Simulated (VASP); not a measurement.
# Cs2GaAgCl6 (Fm-3m) in VASP: a series of runs

Runs on Cs2GaAgCl6. Level: r2SCAN. Tasks: single point.

All numbers are computed with VASP 6.6.1; they aren't measurements. Logs are shortened: lines on timing, memory, paths and dates and some standing lists are left out, and cuts for length are marked.

### Step 1. The cell of the first run

It takes space group Fm-3m (No. 225, cubic). The conventional cell has a = 10.434 Å, b = 10.434 Å, c = 10.434 Å, α = 90.00°, β = 90.00°, γ = 90.00°. Within 4.9 Å of Cs (site symmetry -43m) lie 12 Cl at 3.69 Å and 4 Ga at 4.52 Å and 4 Ag at 4.52 Å. Within 3.2 Å of Ga (site symmetry m-3m) lie 6 Cl at 2.43 Å. Ag (site symmetry m-3m) has 6 Cl at 2.79 Å within 3.7 Å. Cl (site symmetry 4mm) has 1 Ga at 2.43 Å and 1 Ag at 2.79 Å within 3.2 Å.

### Step 2. Single point, r2SCAN

File POSCAR:

```
Cs2GaAgCl6
1.0
    0.0000000000      5.2169010000      5.2169010000
    5.2169010000      0.0000000000      5.2169010000
    5.2169010000      5.2169010000      0.0000000000
Cs Ga Ag Cl
2 1 1 6
Direct
    0.7500000000      0.7500000000      0.7500000000
    0.2500000000      0.2500000000      0.2500000000
    0.0000000000      0.0000000000      0.0000000000
    0.5000000000      0.5000000000      0.5000000000
    0.7673030000      0.2326970000      0.2326970000
    0.2326970000      0.2326970000      0.7673030000
    0.2326970000      0.7673030000      0.7673030000
    0.2326970000      0.7673030000      0.2326970000
    0.7673030000      0.2326970000      0.7673030000
    0.7673030000      0.7673030000      0.2326970000
```

File INCAR.step1:

```
ALGO = Normal
EDIFF = 1E-4
ENCUT = 520
GGA = PE
ISMEAR = 0
LASPH = True
LCHARG = False
LREAL = False
LWAVE = True
NBANDS = 53
NELM = 80
PREC = Accurate
SIGMA = 0.01
```

File INCAR.step2:

```
ALGO = Normal
EDIFF = 1E-6
ENCUT = 520
ISIF = 2
ISMEAR = 0
ISTART = 1
LASPH = True
LCHARG = False
LMIXTAU = True
LREAL = False
LWAVE = False
METAGGA = R2SCAN
NBANDS = 53
NELM = 80
PREC = Accurate
SIGMA = 0.01
```

File KPOINTS:

```
k-points
0
Gamma
  3 3 3
```

Potentials or basis: VASP PAW PBE potentials, release 64 (Cs_sv, Ga_d, Ag, Cl).

On the command line:

```sh
$ cat potpaw_PBE.64/Cs_sv/POTCAR potpaw_PBE.64/Ga_d/POTCAR potpaw_PBE.64/Ag/POTCAR potpaw_PBE.64/Cl/POTCAR > POTCAR
$ cp INCAR.step1 INCAR
$ mpirun -np 1 vasp_std > vasp.out
$ cp INCAR.step2 INCAR
$ mpirun -np 1 vasp_std > vasp.out
```

OUTCAR:

```text
EDIFF = 1E-6
   ENCUT = 520
   ISIF = 2
   ISMEAR = 0
   ISTART = 1
   LASPH = True
   LREAL = False
   METAGGA = R2SCAN
   NELM = 80
   PREC = Accurate

 ion  position               nearest neighbor table
   1  0.750  0.750  0.750-
   2  0.250  0.250  0.250-
   3  0.000  0.000  0.000-   5 2.43   6 2.43   7 2.43   8 2.43   9 2.43  10 2.43
   4  0.500  0.500  0.500-   5 2.79   6 2.79   7 2.79   8 2.79   9 2.79  10 2.79
   5  0.767  0.233  0.233-   3 2.43   4 2.79
   6  0.233  0.233  0.767-   3 2.43   4 2.79
   7  0.233  0.767  0.767-   3 2.43   4 2.79
   8  0.233  0.767  0.233-   3 2.43   4 2.79
   9  0.767  0.233  0.767-   3 2.43   4 2.79
  10  0.767  0.767  0.233-   3 2.43   4 2.79

  LATTYP: Found a face centered cubic cell.
 ALAT       =    10.4338020000

  Lattice vectors:

 A1 = (   0.0000000000,   5.2169010000,   5.2169010000)
 A2 = (   5.2169010000,   0.0000000000,   5.2169010000)
 A3 = (   5.2169010000,   5.2169010000,   0.0000000000)

Analysis of symmetry for initial positions (statically):
=====================================================================
 Subroutine PRICEL returns:
 Original cell was already a primitive cell.

 Routine SETGRP: Setting up the symmetry group for a
 face centered cubic supercell.

 Subroutine GETGRP returns: Found 48 space group operations
 (whereof 48 operations were pure point group operations)
 out of a pool of 48 trial point group operations.

The static configuration has the point symmetry O_h .

Analysis of symmetry for dynamics (positions and initial velocities):
=====================================================================
 Subroutine PRICEL returns:
 Original cell was already a primitive cell.

 Routine SETGRP: Setting up the symmetry group for a
 face centered cubic supercell.

 Subroutine GETGRP returns: Found 48 space group operations
 (whereof 48 operations were pure point group operations)
 out of a pool of 48 trial point group operations.

The dynamic configuration has the point symmetry O_h .

 Subroutine INISYM returns: Found 48 space group operations
 (whereof 48 operations are pure point group operations),
 and found     1 'primitive' translations

----------------------------------------------------------------------------------------
[... 93 lines left out ...]
   NFREE  =      0    steps in history (QN), initial steepest desc. (CG)
   ISIF   =      2    stress and relaxation
   ISYM   =      2    0-nonsym 1-usesym 2-fastsym
   POTIM  = 0.5000    time-step for ionic-motion
   TEBEG  =    0.0;   TEEND  =   0.0 temperature during run
   PSTRESS=    0.0 pullay stress
   NELECT =      84.0000    total number of electrons
   NUPDOWN=      -1.0000    fix difference up-down
   EMIN   =  10.00;   EMAX   =-10.00  energy-range for DOS
   EFERMI =   0.00;   METHOD = LEGACY
   ISMEAR =     0;   SIGMA  =   0.01  broadening in eV -4-tet -1-fermi 0-gaus
   EFERMI_NEDOS =   21; number of points for ismear=-14 and -15
   IALGO  =     38    algorithm
   IMIX   =      4    mixing-type and parameters
     AMIX     =   0.40;   BMIX     =  1.00
     AMIX_MAG =   1.60;   BMIX_MAG =  1.00
  volume/ion in A,a.u.               =      28.40       191.63
  Fermi-wavevector in a.u.,A,eV,Ry     =   1.090801  2.061314 16.188834  1.189846
  Thomas-Fermi vector in A             =   2.227033
   LORBIT       =      0    0 simple, 1 ext, 2 COOP (PROOUT), +10 PAW based schemes
   METAGGA = R2SCAN    functional components
   LHFCALC =     F    Hartree Fock is set to
   AEXX    =    0.0000 exact exchange contribution
   IVDW    =     0    specifies the selected vdW correction
   LEPSILON=     F    determine dielectric tensor
   LRPA    =     F    only Hartree local field effects (RPA)
 non-spin polarized calculation
 Gauss-broadening in eV      SIGMA  =   0.01
  energy-cutoff  :      520.00
  volume of cell :      283.97
 maximum number of plane-waves:      7727
   NGX = 27   NGY = 27   NGZ = 27

 number of electron      84.0000007 magnetization

 Free energy of the ion-electron system (eV)
  ---------------------------------------------------
  ext. energy  EPLUGINS =         0.00000000
  ---------------------------------------------------
  free energy    TOTEN  =      -135.15409641 eV

  energy without entropy =     -135.15409641  energy(sigma->0) =     -135.15409641

 E-fermi :   0.4675     XC(G=0):  -9.0591

 val. band max:        0.3651519200   @ k =   0.0000   0.0000   0.0000
 cond. band min:       1.8343666117   @ k =   0.0000   0.0000   0.0000
 fundamental gap:      1.4692146918
 Fermi energy:         0.4675056903

 k-point     1 :       0.0000    0.0000    0.0000
  band No.  band energies     occupation
      1     -19.4671      2.00000
      2     -19.4448      2.00000
      3     -14.5526      2.00000
      4     -14.5526      2.00000
      5     -14.4106      2.00000
      6     -14.0773      2.00000
[... 213 lines left out ...]
     52       8.9199      0.00000
     53       9.0126      0.00000

------------------------ aborting loop because EDIFF is reached ----------------------------------------

  FORCE on cell =-STRESS in cart. coord.  units (eV):
  Direction    XX          YY          ZZ          XY          YZ          ZX
  --------------------------------------------------------------------------------------
  -------------------------------------------------------------------------------------
  Total       -2.6324222     -2.6324222     -2.6324222     -0.0000000      0.0000000      0.0000000
  in kB      -14.8524584    -14.8524584    -14.8524584     -0.0000000      0.0000000      0.0000000
  external PRESSURE =     -14.8524584 kB  Pullay stress =       0.0000000 kB

 VOLUME and BASIS-vectors are now :
 -----------------------------------------------------------------------------
  energy-cutoff  :      520.00
  volume of cell :      283.97
      direct lattice vectors                 reciprocal lattice vectors
     0.000000000  5.216901000  5.216901000    -0.095842340  0.095842340  0.095842340
     5.216901000  0.000000000  5.216901000     0.095842340 -0.095842340  0.095842340
     5.216901000  5.216901000  0.000000000     0.095842340  0.095842340 -0.095842340

 POSITION                                       TOTAL-FORCE (eV/Angst)
 -----------------------------------------------------------------------------------
      7.82535      7.82535      7.82535        -0.000000     -0.000000      0.000000
      2.60845      2.60845      2.60845         0.000000     -0.000000     -0.000000
      0.00000      0.00000      0.00000        -0.000000     -0.000000      0.000000
      5.21690      5.21690      5.21690        -0.000000     -0.000000     -0.000000
      2.42791      5.21690      5.21690        -0.129707      0.000000      0.000000
      5.21690      5.21690      2.42791        -0.000000      0.000000     -0.129707
      8.00589      5.21690      5.21690         0.129707      0.000000      0.000000
      5.21690      2.42791      5.21690        -0.000000     -0.129707      0.000000
      5.21690      8.00589      5.21690        -0.000000      0.129707      0.000000
      5.21690      5.21690      8.00589        -0.000000      0.000000      0.129707
 -----------------------------------------------------------------------------------
    total drift:                               -0.000000      0.000000      0.000000

  FREE ENERGIE OF THE ION-ELECTRON SYSTEM (eV)
  ---------------------------------------------------
  free  energy   TOTEN  =      -135.1540964098 eV

  energy  without entropy=     -135.1540964098  energy(sigma->0) =     -135.15409641
```

OUTCAR.step1:

```text
EDIFF = 1E-4
   ENCUT = 520
   GGA = PE
   ISMEAR = 0
[... 453 lines left out ...]
      8.00589      5.21690      5.21690        -0.012802      0.000000     -0.000000
      5.21690      2.42791      5.21690         0.000000      0.012802     -0.000000
      5.21690      8.00589      5.21690         0.000000     -0.012802     -0.000000
      5.21690      5.21690      8.00589         0.000000      0.000000     -0.012802
 -----------------------------------------------------------------------------------
    total drift:                                0.000000      0.000000      0.000000

  FREE ENERGIE OF THE ION-ELECTRON SYSTEM (eV)
  ---------------------------------------------------
  free  energy   TOTEN  =       -31.8447821314 eV

  energy  without entropy=      -31.8447821314  energy(sigma->0) =      -31.84478213
```

OSZICAR.step1:

```text
N       E                     dE             d eps       ncg     rms          rms(c)
DAV:   1     0.812797974127E+03    0.81280E+03   -0.36266E+04   469   0.159E+03
DAV:   2     0.801207661997E+02   -0.73268E+03   -0.69853E+03   533   0.384E+02
DAV:   3    -0.283981988785E+02   -0.10852E+03   -0.10735E+03   494   0.142E+02
DAV:   4    -0.333178259878E+02   -0.49196E+01   -0.48952E+01   552   0.347E+01
DAV:   5    -0.334474540535E+02   -0.12963E+00   -0.12946E+00   528   0.515E+00    0.872E+00
DAV:   6    -0.319540425080E+02    0.14934E+01   -0.33691E+00   544   0.146E+01    0.616E+00
DAV:   7    -0.318329368284E+02    0.12111E+00   -0.11633E+00   616   0.708E+00    0.326E+00
DAV:   8    -0.318428276060E+02   -0.98908E-02   -0.20256E-01   576   0.283E+00    0.694E-01
DAV:   9    -0.318436847557E+02   -0.85715E-03   -0.17070E-02   600   0.162E+00    0.138E-01
DAV:  10    -0.318444036585E+02   -0.71890E-03   -0.36421E-03   496   0.293E-01    0.890E-02
DAV:  11    -0.318448033290E+02   -0.39967E-03   -0.83575E-04   496   0.160E-01    0.410E-02
DAV:  12    -0.318447821314E+02    0.21198E-04   -0.14709E-04   368   0.101E-01
   1 F= -.31844782E+02 E0= -.31844782E+02  d E =-.152103E-26
```

It took 8.7 min on 1 thread of Oxide Virtual Turin-like, shared host; peak memory 0.46 GiB.

Results:

```yaml
Free_energy: -135.1541 eV
Pressure: -1.5 GPa
Largest_force: 0.130 eV/Å
Band_gap_on_the_k_mesh: 1.47 eV, direct
```

Forces in eV/Å, atoms in the order of the input:
```
Cs   0.000  0.000  0.000
Cs   0.000  0.000  0.000
Ga   0.000  0.000  0.000
Ag   0.000  0.000  0.000
Cl  -0.130  0.000  0.000
Cl   0.000  0.000 -0.130
Cl   0.130  0.000  0.000
Cl   0.000 -0.130  0.000
Cl   0.000  0.130  0.000
Cl   0.000  0.000  0.130
```

Caveat: the PAW data sets were made with another functional, which shifts forces and pressure a little; spin-orbit coupling is left out, which moves the levels of the heavy elements.

(Part 1 of 2 ends here.)
